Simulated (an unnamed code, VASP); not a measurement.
**AsP: VASP beside the unnamed code**

Aim: how closely do two programs agree when they are given the same cell, functional and k mesh? Of the first pair: The structure shown is the start of the unnamed-code relaxation below; VASP solves that cell, so the two are compared at the walk's first step.

Calculated with the unnamed code; plane waves, with VASP 6.6.1 beside it; PBEsol with D3(BJ).

## (1) The starting structure

The cell holds 4 atoms: 2 As and 2 P. Its edges and angles: a = 3.513 Å, b = 4.651 Å, c = 17.386 Å, α = 90.0°, β = 90.0°, γ = 90.0°. It derives from AsP. As first built, before any earlier steps moved the atoms or strained the cell (in the runner's words): kind sheets cut from a layered crystal; sheets 1. Vacuum lies along c.

## (2) the unnamed code: relaxation, PBEsol with D3(BJ)

The unnamed code runs on its default PAW (the set named soft_2) files.

The two programs are compared at the cell with which this relaxation starts, whose forces are those of its first step.

Contents of input.yaml:

```yaml
crystal:
  lattice:
    - [3.513324, 0.0, 0.0]
    - [0.0, 4.651367065, 0.0]
    - [0.0, 0.0, 17.3861444872]
  atoms:
    - { symbol: As, position: [0.0, 0.358874771, 0.568622014] }
    - { symbol: P, position: [0.5, 0.015123834, 0.561504372] }
    - { symbol: P, position: [0.5, 0.887781227, 0.438495628] }
    - { symbol: As, position: [0.0, 0.544030291, 0.431377986] }
kpoints:
  mp_grid: { grid: [6, 6, 1] }
scf:
  occupations: { method: fermi_dirac, width: 0.02 }
  n_extra_bands: 8
hamiltonian:
  xc: pbesol
  pseudopotentials: { kind: paw }
  dispersion: d3bj
output:
  forces: true
  write_potential: true
  volumetric_format: []
relax:
  f_tol: 0.03
  max_steps: 45
  cell: { fix: [c, alpha, beta] }
```

On the command line:

```console
$ dft run input.yaml --threads 2 --pin off --max-ram 4096MiB --backend cpu --events-out ev --progress --plain --runs-dir out
```

Numbers of over 12 decimals in the logs are rounded to 6 here.

The program printed:

```text
scf.n_extra_bands = 8 over 20 filled bands (N_el = 40.0): the run solves 28 bands
Engine: dft, aarch64-unknown-linux-gnu
Pseudopotentials: kind: paw
Pseudopotential: As, paw, valence charge 15, recommended cutoff 420 eV (normal), As.paw
Pseudopotential: P, paw, valence charge 5, recommended cutoff 420 eV (normal), P.paw
Functional definition: PBEsol
  exchange = pbesol_x
  correlation = pbesol_c
Crystal: 4 atoms, lattice volume = 284.120 Å³
Basis set: ecut = 420 eV, 5531 PW (Γ), exchange–correlation on 48×64×240 points (8 copies of the dense FFT grid, shifted against one another)
Bands: 28, of which v1, the nominal top of the filled ones, is band 20 counted from 1 (19 counted from 0)
Symmetry: 4 space group operations
Space group: P2/m (ITA 10), of the structure as read, at distance tolerance 6.6e-5 Å
k-points: 16 of 36
Non-local potential: As, projectors of the file, l = 0: 2, l = 1: 2, l = 2: 3, l = 3: 1
Non-local potential: P, projectors of the file, l = 0: 2, l = 1: 2, l = 2: 2
PAW form: soft (Blöchl's): semilocal exchange-correlation on the pseudo side does not see the compensation charge
PAW frozen core: As, regenerated for the run's functional, and the local potential with it (the file was generated under x = pbe(κ = 0.804, μ = 0.219515), c = pbe(β = 0.066725))
PAW frozen core: P, regenerated for the run's functional, and the local potential with it (the file was generated under x = pbe(κ = 0.804, μ = 0.219515), c = pbe(β = 0.066725))
PAW one-centre angular grid: As, 590 points (default); XC on 64 Gauss nodes
PAW one-centre angular grid: P, 110 points (default); XC on 64 Gauss nodes
Initial density: superposition of atomic densities (neutral atoms: chi_scale 0, normalization atom), corrected by the library's trained network
Initial wavefunctions: pseudopotential atomic-orbital guess
Functional: x = pbesol(κ = 0.804, μ = 0.123457), c = pbesol(β = 0.046)
SCF iter   1: F=—  HF=-11106.342460 eV  |F-HF|=—  |Δ(HF+E_count)|=         —  Δρ=1.97e-3  dr2=2.05e-2  ethr=1.77e-3  ⟨swp⟩=10.1  Hψ=2705  notcnv=0  defer=2
preconditioner: auto → Resta (q_TF=auto, 1.968 Å⁻¹)  ε∞=2.0  [insulator: Δε(μ)=0.909 eV  Ē_g=9.678 eV  σ=0.020 eV  W_gap=1.00  n_scr=34 (ndim 8)  ℏωp=9.9 eV  f_vac=0.645  D(μ)=0.00/eV (n_scr^D=0)  ε∞_Penn≈2.0  vacuum switching on, ρ_ref=6.8e-3 e/Å³]
SCF iter   2: F=—  HF=-11106.339447 eV  |F-HF|=—  |Δ(HF+E_count)|=   3.01e-3  Δρ=6.86e-4  dr2=1.53e-3  ethr=5.13e-5  ⟨swp⟩=3.0  Hψ=848  notcnv=0  defer=49
SCF iter   3: F=—  HF=-11106.339488 eV  |F-HF|=—  |Δ(HF+E_count)|=   4.14e-5  Δρ=3.50e-4  dr2=2.85e-4  ethr=3.83e-6  ⟨swp⟩=2.1  Hψ=779  notcnv=0  defer=49
SCF iter   4: F=—  HF=-11106.339633 eV  |F-HF|=—  |Δ(HF+E_count)|=   1.45e-4  Δρ=9.23e-5  dr2=2.09e-5  ethr=7.13e-7  ⟨swp⟩=2.6  Hψ=583  notcnv=0  defer=49
SCF iter   5: F=—  HF=-11106.339669 eV  |F-HF|=—  |Δ(HF+E_count)|=   3.57e-5  Δρ=2.16e-5  dr2=1.62e-6  ethr=5.23e-8  ⟨swp⟩=2.3  Hψ=632  notcnv=0  defer=49
SCF iter   6: F=—  HF=-11106.339670 eV  |F-HF|=—  |Δ(HF+E_count)|=   6.24e-7  Δρ=7.75e-6  dr2=1.14e-7  ethr=4.05e-9  ⟨swp⟩=2.1  Hψ=535  notcnv=0  defer=49
SCF iter   7: F=-11106.339670 eV  HF=-11106.339670 eV  |F-HF|=1.25e-8  |Δ(HF+E_count)|=   2.33e-7  Δρ=1.31e-6  dr2=4.65e-9  ethr=2.50e-10  ⟨swp⟩=10.1  Hψ=2694  notcnv=0
SCF 1 converged in 7 iterations: F = -11106.339670 eV  dr2 = 4.65e-9
  greatest PAW one-centre occupation: 0.999 electrons in one spin orbital (limit 2), on the As atom at site 3 (counted from 0), in its partial waves of l = 2
relax step   1: F+E_penalty+E_count = -11106.33966986 eV  Δ(F+E_penalty+E_count) = +0.000e0 eV  max|allowed force component| = 2.818e-1 eV/Å  Δτ_max = 0.0000 Å  P = -1.066 GPa  Ω = 284.120 Å³  fix = [c, alpha, beta]  reactions: c -0.533 GPa; alpha -0.047 GPa/rad  (7 SCF iters, dr2 threshold 1.00e-7 eV, accepted)
[...]
relax step  10: F+E_penalty+E_count = -11106.45018963 eV  Δ(F+E_penalty+E_count) = +3.249e-4 eV  max|allowed force component| = 4.039e-2 eV/Å  Δτ_max = 0.0103 Å  P = +0.028 GPa  Ω = 251.226 Å³  energy of the carried Pulay correction = +1.658e-3 eV  fix = [c, alpha, beta]  (6 SCF iters, dr2 threshold 7.45e-8 eV, rejected (line search))
[...]
relax step  11: F+E_penalty+E_count = -11106.45086218 eV  Δ(F+E_penalty+E_count) = -3.477e-4 eV  max|allowed force component| = 1.968e-2 eV/Å  Δτ_max = 0.0033 Å  P = -0.005 GPa  Ω = 252.955 Å³  energy of the carried Pulay correction = +1.566e-3 eV  fix = [c, alpha, beta]  reactions: c +0.002 GPa; alpha +0.018 GPa/rad  (8 SCF iters, accepted)
[...]
relax step  12: F+E_penalty+E_count = -11106.44993593 eV  Δ(F+E_penalty+E_count) = +9.262e-4 eV  max|allowed force component| = 1.960e-2 eV/Å  Δτ_max = 0.0000 Å  P = -0.007 GPa  Ω = 252.955 Å³  fix = [c, alpha, beta]  reactions: c -0.000 GPa; alpha +0.018 GPa/rad  stress off target by 4.35e-2 GPa on what of the cell is left free  SCF on the basis re-selected at this cell (its energy is not comparable with the rows above)  (6 SCF iters)
basis re-selected at this cell: Δ(F+E_penalty+E_count) = +9.262e-4 eV, ΔP = -0.003 GPa vs the last step (what re-selecting the basis moved, of the pressure what is left beyond the Pulay correction that the steps carried, after the strain that the cell walked since its last selection, with what the two solves' SCF thresholds leave and, on support functions, any second-order correction that the steps lacked; it is no measure of the basis error at this ecutwfc). The dense FFT grid was sized anew with the basis: this SCF ran on 24×30×120 points, the steps before it on 24×32×120, so part of this shift can come from that change (see relax.cell in the input reference). [rest of the remark cut]
SCF converged after 6 iterations
Free energy (F): -11106.449936 eV
Harris-Foulkes:  -11106.449936 eV  (|F-HF|=1.09e-11)
Internal energy: -11106.448285 eV  (E = F + TS)
E sigma→0 (E₀):  -11106.449111 eV
Entropy (-TS):   -0.001651 eV (-0.413 meV/atom)
Fermi energy:    0.151273 eV
--- Per-component energies (eV) ---
  E_band       = -850.056395
  E_kinetic    = 345.655761
  E_local      = -19932.778858  (includes V_loc(G=0)·N_el)
  E_nonlocal   = -1268.101006
  E_hartree    = 9917.960997
  E_xc         = -278.828992
  E_vxc        = -278.970576  (∫ρ·V_xc dr)
  E_paw        = -4693.392461  (= ΣΔE_a)
  E_vpaw       = 448.216272  (= ΣTr[D̂ρ^β])
  E_aug_tail   = 0.000021  (compensation charges beyond the density's cutoff)
  E_ewald      = 4801.813182
  E_disp       = -0.801979  (pairwise vdW)
  E_core_change = 2.025050  (= ΣΔE_core)
  E_smearing   = -0.001651  (= −TS)
  E_closure    = -0.000000  (closes the sum)
  Σ components = -11106.449936   (vs F -11106.449936, Δ=0.00e0)
--- Forces (eV/Å), atoms counted from 1 ---
  atom   1  As     0.00000000    -0.01960499    -0.00020961
  atom   2  P      0.00000000     0.00870230     0.00582471
  atom   3  P      0.00000000    -0.00870230    -0.00582471
  atom   4  As     0.00000000     0.01960499     0.00020961
  max |Σ_I F_I| component: 3.79e-19 eV/Å
--- Stress (GPa, compression-positive) ---
        0.021464      -0.000000      -0.000000
       -0.000000      -0.043504      -0.018302
       -0.000000      -0.018302      -0.000045
  P = ⅓ Tr σ = -0.0074 GPa (-0.074 kbar)
--- Band table (eV; the first three rows and the last of 16) ---
  k-point 0: bands = [... 16 lower, -3.9285, -2.4386, -1.9932, -0.2074, 0.0737, 1.3146, 2.4621, 3.4770, ... 4 higher]
  k-point 1: bands = [... 16 lower, -3.7508, -1.9512, -1.3949, -1.0487, 0.6148, 1.6590, 2.1628, 2.7876, ... 4 higher]
  k-point 2: bands = [... 16 lower, -2.6528, -2.0620, -2.0044, 0.1505, 0.8702, 1.3409, 1.9763, 2.5571, ... 4 higher]
  k-point 15: bands = [... 16 lower, -5.1776, -4.8594, -2.3150, -2.0139, 1.9727, 2.4898, 4.4852, 4.6647, ... 4 higher]
--- Relaxed structure (11 steps of the walk, 10 accepted, 1 SCFs on fresh bases) ---
  F+E_penalty+E_count = -11106.44993593 eV   max|allowed force component| = 1.960e-2 eV/Å   (the final SCF, on the basis selected at the relaxed cell)
  cell:  # Å, volume = 252.9549 Å³
    - [3.519638, 0.0, 0.0]
    - [0.0, 4.133727, 0]
    - [0.0, 0, 17.3861444872]
  atoms:
    - { symbol: As, position: [0.0, 0.381297, 0.570001] }
    - { symbol: P, position: [0.5, -0.000750421, 0.562087] }
    - { symbol: P, position: [0.5, 0.903655, 0.437913] }
    - { symbol: As, position: [0.0, 0.521608, 0.429999] }
```

Wall time 34 s (2 threads of Arm Neoverse V2, shared host); peak memory 0.54 GiB.

## (3) VASP: single point, PBEsol with D3(BJ), start cell, pair 1

The same cell, functional, mesh and smearing now go to VASP, with its own data sets.

Lines of VASP's logs that name or quote its potential files are left out.

Contents of INCAR:

```
SYSTEM = AsP
PREC = Accurate
ENCUT = 400
EDIFF = 1E-06
NELM = 120
ISMEAR = -1
SIGMA = 0.02
LREAL = .FALSE.
ALGO = Normal
GGA = PS
IVDW = 12
NBANDS = 16
LORBIT = 11
LWAVE = .FALSE.
LCHARG = .FALSE.
ISIF = 2
LASPH = .TRUE.
GGA_COMPAT = .FALSE.
```

Contents of POSCAR:

```
AsP
1.0
    3.5133240000      0.0000000000      0.0000000000
    0.0000000000      4.6513670000      0.0000000000
    0.0000000000      0.0000000000     17.3861440000
As P
2 2
Direct
    0.0000000000      0.3588747136      0.5686220015
    0.0000000000      0.5440303893      0.4313779985
    0.5000000000      0.0151239410      0.5615043796
    0.5000000000      0.8877811620      0.4384956204
```

Contents of KPOINTS:

```
Automatic mesh
0
Gamma
6 6 1
0 0 0
```

PAW data sets: As and P (PBE family, release 64).

On the command line:

```console
$ mpirun -np 1 vasp_std
```

The program printed:

```text
[banner, memory and clock lines left out]
running    1 mpi-ranks, on    1 nodes
 distrk:  each k-point on    1 cores,    1 groups
 distr:  one band on    1 cores,    1 groups

 POSCAR found type information on POSCAR AsP
 POSCAR found :  2 types and       4 ions
|                                                                             |
|               ----> ADVICE to this user running VASP <----                  |
|                                                                             |
|     You enforced a specific xc type in the INCAR file but a different       |
|     [... a line on the potential file left out ...]
|     I HOPE YOU KNOW WHAT YOU ARE DOING!                                     |
|                                                                             |

 LDA part: xc-table for (Slater+PW92), standard interpolation
 POSCAR, INCAR and KPOINTS ok, starting setup
 FFT: planning ... GRIDC
 FFT: planning ... GRID_SOFT
 FFT: planning ... GRID
 WAVECAR not read
 entering main loop
       N       E                     dE             d eps       ncg     rms          rms(c)
DAV:   1     0.111222756825E+03    0.11122E+03   -0.57825E+03   512   0.731E+02
DAV:   2    -0.892539378327E+01   -0.12015E+03   -0.11498E+03   736   0.146E+02
DAV:   3    -0.211985024171E+02   -0.12273E+02   -0.12227E+02   704   0.553E+01
DAV:   4    -0.214522265640E+02   -0.25372E+00   -0.25342E+00   720   0.969E+00
DAV:   5    -0.214568873676E+02   -0.46608E-02   -0.46603E-02   752   0.119E+00    0.716E+00
DAV:   6    -0.212988427279E+02    0.15804E+00   -0.15795E-01   632   0.225E+00    0.418E+00
DAV:   7    -0.212406137397E+02    0.58229E-01   -0.14369E-01   648   0.198E+00    0.368E-01
DAV:   8    -0.212384375808E+02    0.21762E-02   -0.10484E-02   664   0.670E-01    0.207E-01
DAV:   9    -0.212380626223E+02    0.37496E-03   -0.18305E-03   720   0.242E-01    0.102E-01
DAV:  10    -0.212378610776E+02    0.20154E-03   -0.29382E-04   688   0.905E-02    0.442E-02
DAV:  11    -0.212374267874E+02    0.43429E-03   -0.65430E-04   664   0.114E-01    0.378E-02
DAV:  12    -0.212376289210E+02   -0.20213E-03   -0.74099E-05   600   0.439E-02    0.180E-02
DAV:  13    -0.212377975911E+02   -0.16867E-03   -0.11970E-04   608   0.425E-02    0.820E-03
DAV:  14    -0.212379149009E+02   -0.11731E-03   -0.87946E-06   648   0.158E-02    0.523E-03
DAV:  15    -0.212379300411E+02   -0.15140E-04   -0.21937E-05   648   0.151E-02    0.364E-03
DAV:  16    -0.212379807520E+02   -0.50711E-04   -0.19394E-06   496   0.542E-03    0.186E-03
DAV:  17    -0.212380404150E+02   -0.59663E-04   -0.44907E-06   544   0.675E-03    0.253E-03
DAV:  18    -0.212380656348E+02   -0.25220E-04   -0.16601E-06   544   0.403E-03    0.124E-03
DAV:  19    -0.212380749316E+02   -0.92967E-05   -0.53656E-07   560   0.233E-03    0.284E-04
DAV:  20    -0.212380786422E+02   -0.37106E-05   -0.28263E-07   480   0.142E-03    0.204E-04
DAV:  21    -0.212380790238E+02   -0.38160E-06   -0.19530E-08   528   0.488E-04
   1 F= -.21951980E+02 E0= -.21951980E+02  d E =-.116097E-10
```

Hardware: 1 MPI rank of Intel Xeon Platinum 8375C at 2.90GHz (Ice Lake), shared host.

[end of part 1 of 2]

[Lines on the potential files, build, host, timing and source positions are cut from VASP's logs without a mark.]

[Logs are printed without paths, hosts, clocks, repeated set-up lines and the standing remarks that a program may print on its own settings, such as how far it seeks lower states.]

[Hosts, paths, dates, database ids (printed as entryN), source tags and the programs' standing remarks are cut or masked in the printed files.]

[VASP runs that did not converge can be left out without a line of their own.]
